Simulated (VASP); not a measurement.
# Be5Pd (F-43m) in VASP: further runs

Runs on Be5Pd. Level: r2SCAN. Tasks: single point, relaxation of cell and atoms.

Program: VASP 6.6.1. These are calculated values, not measurements. Logs are shortened: lines on timing, memory, paths and dates and some standing lists are left out, and cuts for length are marked.

## (1) The cell of the first run

It takes space group F-43m (No. 216, cubic). The conventional cell has a = 5.976 Å, b = 5.976 Å, c = 5.976 Å, α = 90.00°, β = 90.00°, γ = 90.00°. Within 3.3 Å of Be (site symmetry -43m) lie 12 Be at 2.48 Å and 4 Pd at 2.59 Å. Within 2.8 Å of Be (site symmetry 3m) lie 9 Be at 2.11 to 2.48 Å and 3 Pd at 2.48 Å. Within 3.3 Å of Pd (site symmetry -43m) lie 16 Be at 2.48 to 2.59 Å.

## (2) Single point, r2SCAN

POSCAR reads:

```
Be5Pd
1.0
    0.0000000000      2.9879166363      2.9879166363
    2.9879166363      0.0000000000      2.9879166363
    2.9879166363      2.9879166363      0.0000000000
Be Pd
5 1
Direct
    0.2500000000      0.2500000000      0.2500000000
    0.6246144500      0.6246144500      0.6246144500
    0.1261566500      0.6246144500      0.6246144500
    0.6246144500      0.1261566500      0.6246144500
    0.6246144500      0.6246144500      0.1261566500
    0.0000000000      0.0000000000      0.0000000000
```

INCAR.step1 reads:

```
SYSTEM = Be5Pd
PREC = Accurate
ENCUT = 520
ISMEAR = 0
SIGMA = 0.1
LREAL = .FALSE.
LASPH = .TRUE.
NELM = 80
NBANDS = 19
GGA = PE
ALGO = Normal
EDIFF = 1E-4
LWAVE = .TRUE.
LCHARG = .FALSE.
```

INCAR.step2 reads:

```
SYSTEM = Be5Pd
PREC = Accurate
ENCUT = 520
EDIFF = 1E-6
ISMEAR = 0
SIGMA = 0.1
LREAL = .FALSE.
LASPH = .TRUE.
NELM = 80
ALGO = Normal
ISIF = 2
LWAVE = .FALSE.
LCHARG = .FALSE.
METAGGA = R2SCAN
LMIXTAU = .TRUE.
NBANDS = 19
ISTART = 1
```

KPOINTS reads:

```
regular mesh
0
G
  6 6 6
  0 0 0
```

Potentials or basis: VASP PAW PBE potentials, release 64 (Be, Pd).

Launch:

```
> cat potpaw_PBE.64/Be/POTCAR potpaw_PBE.64/Pd/POTCAR > POTCAR
> cp INCAR.step1 INCAR
> mpirun -np 1 vasp_std > vasp.out
> cp INCAR.step2 INCAR
> mpirun -np 1 vasp_std > vasp.out
```

OUTCAR:

```text
SYSTEM = Be5Pd
   PREC = Accurate
   ENCUT = 520
   EDIFF = 1E-6
   ISMEAR = 0
   LREAL = .FALSE.
   LASPH = .TRUE.
   NELM = 80
   ISIF = 2
   METAGGA = R2SCAN
   ISTART = 1

 ion  position               nearest neighbor table
   1  0.250  0.250  0.250-   6 2.59   6 2.59   6 2.59   6 2.59
   2  0.625  0.625  0.625-   3 2.11   4 2.11   5 2.11   3 2.12   4 2.12   5 2.12   6 2.48   6 2.48
                             6 2.48
   3  0.126  0.625  0.625-   2 2.11   4 2.11   5 2.11   4 2.12   5 2.12   2 2.12   6 2.48   6 2.48
                             6 2.48
   4  0.625  0.126  0.625-   2 2.11   3 2.11   5 2.11   3 2.12   5 2.12   2 2.12   6 2.48   6 2.48
                             6 2.48
   5  0.625  0.625  0.126-   2 2.11   3 2.11   4 2.11   4 2.12   3 2.12   2 2.12   6 2.48   6 2.48
                             6 2.48
   6  0.000  0.000  0.000-   3 2.48   4 2.48   5 2.48   2 2.48   2 2.48   2 2.48   4 2.48   5 2.48
                             5 2.48   3 2.48   3 2.48   4 2.48   1 2.59   1 2.59   1 2.59   1 2.59

  LATTYP: Found a face centered cubic cell.
 ALAT       =     5.9758332726

  Lattice vectors:

 A1 = (   0.0000000000,   2.9879166363,   2.9879166363)
 A2 = (   2.9879166363,   0.0000000000,   2.9879166363)
 A3 = (   2.9879166363,   2.9879166363,   0.0000000000)

Analysis of symmetry for initial positions (statically):
=====================================================================
 Subroutine PRICEL returns:
 Original cell was already a primitive cell.

 Routine SETGRP: Setting up the symmetry group for a
 face centered cubic supercell.

 Subroutine GETGRP returns: Found 24 space group operations
 (whereof 24 operations were pure point group operations)
 out of a pool of 48 trial point group operations.

The static configuration has the point symmetry T_d .

Analysis of symmetry for dynamics (positions and initial velocities):
=====================================================================
 Subroutine PRICEL returns:
 Original cell was already a primitive cell.

 Routine SETGRP: Setting up the symmetry group for a
 face centered cubic supercell.

 Subroutine GETGRP returns: Found 24 space group operations
 (whereof 24 operations were pure point group operations)
 out of a pool of 48 trial point group operations.

The dynamic configuration has the point symmetry T_d .

 Subroutine INISYM returns: Found 24 space group operations
 (whereof 24 operations are pure point group operations),
 and found     1 'primitive' translations

[... 95 lines left out ...]
   EDIFFG = 0.1E-04   stopping-criterion for IOM
   NSW    =      0    number of steps for IOM
   IBRION =     -1    ionic relax: 0-MD 1-quasi-New 2-CG
   NFREE  =      0    steps in history (QN), initial steepest desc. (CG)
   ISIF   =      2    stress and relaxation
   ISYM   =      2    0-nonsym 1-usesym 2-fastsym
   POTIM  = 0.5000    time-step for ionic-motion
   TEBEG  =    0.0;   TEEND  =   0.0 temperature during run
   PSTRESS=    0.0 pullay stress
   NELECT =      20.0000    total number of electrons
   NUPDOWN=      -1.0000    fix difference up-down
   EMIN   =  10.00;   EMAX   =-10.00  energy-range for DOS
   EFERMI =   0.00;   METHOD = LEGACY
   ISMEAR =     0;   SIGMA  =   0.10  broadening in eV -4-tet -1-fermi 0-gaus
   EFERMI_NEDOS =   21; number of points for ismear=-14 and -15
   IALGO  =     38    algorithm
   IMIX   =      4    mixing-type and parameters
     AMIX     =   0.40;   BMIX     =  1.00
     AMIX_MAG =   1.60;   BMIX_MAG =  1.00
  volume/ion in A,a.u.               =       8.89        60.00
  Fermi-wavevector in a.u.,A,eV,Ry     =   1.180429  2.230686 18.958514  1.393411
  Thomas-Fermi vector in A             =   2.316721
   LORBIT       =      0    0 simple, 1 ext, 2 COOP (PROOUT), +10 PAW based schemes
   METAGGA = R2SCAN    functional components
   LHFCALC =     F    Hartree Fock is set to
   AEXX    =    0.0000 exact exchange contribution
   IVDW    =     0    specifies the selected vdW correction
   LEPSILON=     F    determine dielectric tensor
   LRPA    =     F    only Hartree local field effects (RPA)
 non-spin polarized calculation
 Gauss-broadening in eV      SIGMA  =   0.10
  energy-cutoff  :      520.00
  volume of cell :       53.35
 maximum number of plane-waves:      1459
   NGX = 15   NGY = 15   NGZ = 15

 number of electron      19.9999996 magnetization

 Free energy of the ion-electron system (eV)
  ---------------------------------------------------
  ext. energy  EPLUGINS =         0.00000000
  ---------------------------------------------------
  free energy    TOTEN  =       -46.58902969 eV

  energy without entropy =      -46.58435428  energy(sigma->0) =      -46.58669198

 E-fermi :   8.0490     XC(G=0): -12.2441

 val. band max:        8.0254903977   @ k =   0.3333   0.3333   0.0000
 cond. band min:       8.0610817769   @ k =  -0.3333   0.5000   0.1667
 fundamental gap:      0.0355913791
 Fermi energy:         8.0490191853

 k-point     1 :       0.0000    0.0000    0.0000
  band No.  band energies     occupation
      1      -3.2100      2.00000
      2       2.2967      2.00000
      3       2.2967      2.00000
      4       2.2967      2.00000
      5       3.0348      2.00000
      6       3.0348      2.00000
[... 329 lines left out ...]
      6       3.8245      2.00000
[... 11 lines left out ...]
     18      18.2322      0.00000
     19      18.6302      0.00000

------------------------ aborting loop because EDIFF is reached ----------------------------------------

  FORCE on cell =-STRESS in cart. coord.  units (eV):
  Direction    XX          YY          ZZ          XY          YZ          ZX
  --------------------------------------------------------------------------------------
  -------------------------------------------------------------------------------------
  Total        0.0761853      0.0761853      0.0761853      0.0000000      0.0000000      0.0000000
  in kB        2.2879499      2.2879499      2.2879499      0.0000000      0.0000000      0.0000000
  external PRESSURE =       2.2879499 kB  Pullay stress =       0.0000000 kB

 VOLUME and BASIS-vectors are now :
 -----------------------------------------------------------------------------
  energy-cutoff  :      520.00
  volume of cell :       53.35
      direct lattice vectors                 reciprocal lattice vectors
     0.000000000  2.987916636  2.987916636    -0.167340679  0.167340679  0.167340679
     2.987916636  0.000000000  2.987916636     0.167340679 -0.167340679  0.167340679
     2.987916636  2.987916636  0.000000000     0.167340679  0.167340679 -0.167340679

 POSITION                                       TOTAL-FORCE (eV/Angst)
 -----------------------------------------------------------------------------------
      1.49396      1.49396      1.49396        -0.000000     -0.000000     -0.000000
      3.73259      3.73259      3.73259         0.009941      0.009941      0.009941
      3.73259      2.24324      2.24324         0.009941     -0.009941     -0.009941
      2.24324      3.73259      2.24324        -0.009941      0.009941     -0.009941
      2.24324      2.24324      3.73259        -0.009941     -0.009941      0.009941
      0.00000      0.00000      0.00000        -0.000000     -0.000000     -0.000000
 -----------------------------------------------------------------------------------
    total drift:                                0.000000      0.000000     -0.000000

  FREE ENERGIE OF THE ION-ELECTRON SYSTEM (eV)
  ---------------------------------------------------
  free  energy   TOTEN  =       -46.5890296891 eV

  energy  without entropy=      -46.5843542795  energy(sigma->0) =      -46.58669198
```

OUTCAR.step1:

```text
SYSTEM = Be5Pd
   PREC = Accurate
   ENCUT = 520
   ISMEAR = 0
   LREAL = .FALSE.
   LASPH = .TRUE.
[... 582 lines left out ...]
      2.24324      3.73259      2.24324        -0.006004      0.006004     -0.006004
      2.24324      2.24324      3.73259        -0.006004     -0.006004      0.006004
      0.00000      0.00000      0.00000         0.000000      0.000000      0.000000
 -----------------------------------------------------------------------------------
    total drift:                               -0.000000     -0.000000     -0.000000

  FREE ENERGIE OF THE ION-ELECTRON SYSTEM (eV)
  ---------------------------------------------------
  free  energy   TOTEN  =       -25.9265217551 eV

  energy  without entropy=      -25.9216687933  energy(sigma->0) =      -25.92409527
```

It took 56 s on 1 thread of Intel Xeon 8259CL, shared host; peak memory 0.19 GiB.

What came out:

* Free energy: -46.5890 eV
* Pressure: 0.2 GPa
* Largest force: 0.017 eV/Å
* Band gap on the k mesh: zero (bands 10 and 11 overlap by 0.57 eV)

Forces on the atoms (eV/Å):
```
Be   0.000  0.000  0.000
Be   0.010  0.010  0.010
Be   0.010 -0.010 -0.010
Be  -0.010  0.010 -0.010
Be  -0.010 -0.010  0.010
Pd   0.000  0.000  0.000
```

Caveat: the PAW data sets were made with another functional, which shifts forces and pressure a little.

## (3) Single point, r2SCAN

POSCAR reads:

```
Be5Pd
1.0
    0.0000000000      2.9874031850      2.9874031850
    2.9874031850      0.0000000000      2.9874031850
    2.9874031850      2.9874031850      0.0000000000
Be Pd
5 1
Direct
    0.2500000000      0.2500000000      0.2500000000
    0.6248339868      0.6248339868      0.6248339868
    0.1254980396      0.6248339868      0.6248339868
    0.6248339868      0.1254980396      0.6248339868
    0.6248339868      0.6248339868      0.1254980396
    0.0000000000      0.0000000000      0.0000000000
```

INCAR.step1 reads:

```
SYSTEM = Be5Pd
PREC = Accurate
ENCUT = 520
ISMEAR = 0
SIGMA = 0.1
LREAL = .False.
LASPH = .True.
NELM = 100
NBANDS = 19
GGA = PE
ALGO = Normal
EDIFF = 1E-4
LWAVE = .True.
LCHARG = .False.
```

INCAR.step2 reads:

```
SYSTEM = Be5Pd
PREC = Accurate
ENCUT = 520
EDIFF = 1E-6
ISMEAR = 0
SIGMA = 0.1
LREAL = .False.
LASPH = .True.
NELM = 100
ALGO = Normal
ISIF = 2
LWAVE = .False.
LCHARG = .False.
METAGGA = R2SCAN
LMIXTAU = .True.
NBANDS = 19
ISTART = 1
```

KPOINTS reads:

```
Automatic mesh
0
Gamma
  12 12 12
  0 0 0
```

Potentials or basis: VASP PAW PBE potentials, release 64 (Be, Pd).

Launch:

```
> cat potpaw_PBE.64/Be/POTCAR potpaw_PBE.64/Pd/POTCAR > POTCAR
> cp INCAR.step1 INCAR
> mpirun -np 1 vasp_std > vasp.out
> cp INCAR.step2 INCAR
> mpirun -np 1 vasp_std > vasp.out
```

Run time: 3.8 min. Hardware: 1 thread of Intel Xeon 8259CL, shared host; peak memory 0.23 GiB.

The run converged. Its results:

- Free energy: -46.5816 eV
- Pressure: 0.2 GPa
- Largest force: 0.004 eV/Å
- Band gap on the k mesh: zero (bands 10 and 11 overlap by 0.58 eV)

Forces in eV/Å, atoms in the order of the input:
```
Be   0.000  0.000  0.000
Be  -0.002 -0.002 -0.002
Be  -0.002  0.002  0.002
Be   0.002 -0.002  0.002
Be   0.002  0.002 -0.002
Pd   0.000  0.000  0.000
```

Levels at points of the mesh, in eV from the Fermi level:
```tsv
k point	band 6	band 7	band 8	band 9	band 10	band 11	band 12	band 13	band 14	band 15
(0.00, 0.00, 0.00)	-4.95	-3.78	-0.12	-0.12	-0.12	3.40	3.40	3.40	3.40	5.09
(0.50, 0.00, 0.00)	-4.36	-4.36	-2.88	-1.49	-1.49	2.17	2.17	3.87	6.22	7.00
(0.50, 0.50, 0.00)	-4.20	-4.20	-4.00	-4.00	-2.07	-0.23	5.96	6.80	6.80	7.82
```

Caveat: the PAW data sets were made with another functional, which shifts forces and pressure a little.

## (4) Relaxation of cell and atoms, r2SCAN

POSCAR reads:

```
Be5Pd
1.0
    0.0000000000      2.9879166363      2.9879166363
    2.9879166363      0.0000000000      2.9879166363
    2.9879166363      2.9879166363      0.0000000000
Be Pd
5 1
Direct
    0.2500000000      0.2500000000      0.2500000000
    0.6246144500      0.6246144500      0.6246144500
    0.1261566500      0.6246144500      0.6246144500
    0.6246144500      0.1261566500      0.6246144500
    0.6246144500      0.6246144500      0.1261566500
    0.0000000000      0.0000000000      0.0000000000
```

INCAR.step1 reads:

```
PREC = Accurate ; ENCUT = 600
ISMEAR = 0 ; SIGMA = 0.1
LREAL = F ; LASPH = T
NELM = 60 ; GGA = PE
ALGO = Normal ; EDIFF = 1E-4
LWAVE = T ; LCHARG = F
```

INCAR.step2 reads:

```
PREC = Accurate ; ENCUT = 600
EDIFF = 1E-6 ; ISMEAR = 0
SIGMA = 0.1 ; LREAL = F
LASPH = T ; NELM = 60
ALGO = Normal ; ISIF = 3
LWAVE = F ; LCHARG = F
METAGGA = R2SCAN ; LMIXTAU = T
IBRION = 2 ; NSW = 100
EDIFFG = -0.01 ; ISTART = 1
```

KPOINTS reads:

```
regular mesh
0
Gamma
  12 12 12
```

Launch:

```
> cat potpaw_PBE.64/Be/POTCAR potpaw_PBE.64/Pd/POTCAR > POTCAR
> cp INCAR.step1 INCAR
> mpirun -np 1 vasp_std > vasp.out
> cp INCAR.step2 INCAR
> mpirun -np 1 vasp_std > vasp.out
```

Wall time 11 min (1 thread of Intel Xeon 8259CL, shared host); peak memory 0.27 GiB.

Results (log left out):

- Free energy: -46.5811 eV
- Relaxed volume: 8.90 Å³/atom
- Relaxed cell: a = 4.227 Å, b = 4.227 Å, c = 4.227 Å, α = 60.00°, β = 60.00°, γ = 60.00°
- Space group after relaxing (to 0.1 Å): F-43m (No. 216)
- Energy gained by relaxing: 0.0 meV/atom
- Ionic steps: 3
- Pressure after relaxing: 0.0 GPa
- Band gap on the k mesh: zero (bands 10 and 11 overlap by 0.58 eV)

The path:
| step | energy change (eV) | largest force (eV/Å) | pressure (GPa) | volume (Å³) |
| --- | --- | --- | --- | --- |
| 1 | 0.0000 | 0.0549 | 0.14 | 53.35 |
| 2 | -0.0002 | 0.0126 | -0.02 | 53.41 |
| 3 | -0.0003 | 0.0004 | 0.00 | 53.40 |

Final structure:
```
Be Pd
1.0
     0.00000    2.98881    2.98881
     2.98881    0.00000    2.98881
     2.98881    2.98881    0.00000
Be Pd
5 1
Direct
  0.25000 0.25000 0.25000
  0.62482 0.62482 0.62482
  0.12553 0.62482 0.62482
  0.62482 0.12553 0.62482
  0.62482 0.62482 0.12553
  0.00000 0.00000 0.00000
```

Levels at points of the mesh, in eV from the Fermi level:
| k point | band 7 | band 8 | band 9 | band 10 | band 11 | band 12 | band 13 | band 14 |
| --- | --- | --- | --- | --- | --- | --- | --- | --- |
| (0.00, 0.00, 0.00) | -3.77 | -0.12 | -0.12 | -0.12 | 3.39 | 3.40 | 3.40 | 3.40 |
| (0.50, 0.00, 0.00) | -4.35 | -2.88 | -1.48 | -1.48 | 2.17 | 2.17 | 3.87 | 6.22 |
| (0.50, 0.50, 0.00) | -4.19 | -4.00 | -4.00 | -2.06 | -0.23 | 5.96 | 6.80 | 6.80 |

Caveat: the PAW data sets were made with another functional, which shifts forces and pressure a little.

## (5) Summary

```csv
task,cell,k mesh,cutoff (eV),gap on the mesh (eV),pressure (GPa)
single point,"a = 4.226 Å, angles 60.0°, 6 atoms",6 × 6 × 6,520,none,0.2
single point,"a = 4.225 Å, angles 60.0°, 6 atoms",12 × 12 × 12,520,none,0.2
relaxation of cell and atoms,"relaxed from a = 4.226 Å, angles 60.0°, 6 atoms",12 × 12 × 12,600,none,0.0
```

Alike in all rows: level r2SCAN; potentials or basis VASP PAW PBE potentials, release 64 (Be, Pd); no spin polarisation; smearing gaussian 0.1 eV.

Caveats: the PAW data sets were made with another functional, which shifts forces and pressure a little.

Total energies depend on the potentials used, so only differences within one code and one set of settings carry meaning.
